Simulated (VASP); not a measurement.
The system is NaGeO3.

```
Ge Na O
1.0
     3.76476    0.00000    0.00000
     0.00000    3.76476    0.00000
     0.00000    0.00000    3.76476
Ge Na O
1 1 3
Direct
  0.50000 0.50000 0.50000
  0.00000 0.00000 0.00000
  0.00000 0.50000 0.50000
  0.50000 0.00000 0.50000
  0.50000 0.50000 0.00000
```

The cell comes from a database or a generator and needn't be the stable form of this composition.

```yaml
Program: VASP 6.6.1
Task: relaxation of cell and atoms
Functional: r2SCAN
Dispersion: D3(BJ)
Potentials_or_basis: VASP PAW PBE potentials, release 64 (Ge_d, Na_pv, O)
Cutoff: 600 eV
k_mesh: 7 × 7 × 7
Occupations: gaussian, width 0.05 eV
Spin: no spin polarisation
```

At the start: pressure -8.1 GPa; volume 10.67 Å³/atom.

Where does the relaxation end?

Over 3 steps the energy falls by 13.5 meV/atom and the volume is 10.16 Å³/atom (-4.8 %); space group Pm-3m (No. 221, to 0.05 Å).

Step by step:
```
step  energy change (eV)  largest force (eV/Å)  pressure (GPa)  volume (Å³)
   1              0.0000                0.0000           -8.07        53.36
   2             -0.0405                0.0000            5.93        49.31
   3             -0.0673                0.0000           -0.01        50.81
```

Final structure:
```
CELL_PARAMETERS angstrom
3.70390 0.00000 0.00000
0.00000 3.70390 0.00000
0.00000 0.00000 3.70390
ATOMIC_POSITIONS crystal
Ge 0.50000 0.50000 0.50000
Na 0.00000 0.00000 0.00000
O 0.00000 0.50000 0.50000
O 0.50000 0.00000 0.50000
O 0.50000 0.50000 0.00000
```

Caveat: the PAW data sets were made with another functional, which shifts forces and pressure a little; an odd number of electrons without spin polarisation forces a metal; a magnetic or distorted state may lie lower; pairwise dispersion overbinds metals, which lowers pressure and volume.

Time and hardware: the r2SCAN+D3(BJ) cell relaxation behind this (5 atoms in its input) needed 2.4 min (wall time) on one MPI rank of Intel Xeon 6975P-C (Granite Rapids). Launch command: `mpirun -np 1 vasp_std > vasp.out`. The host was shared, so the time is rough.
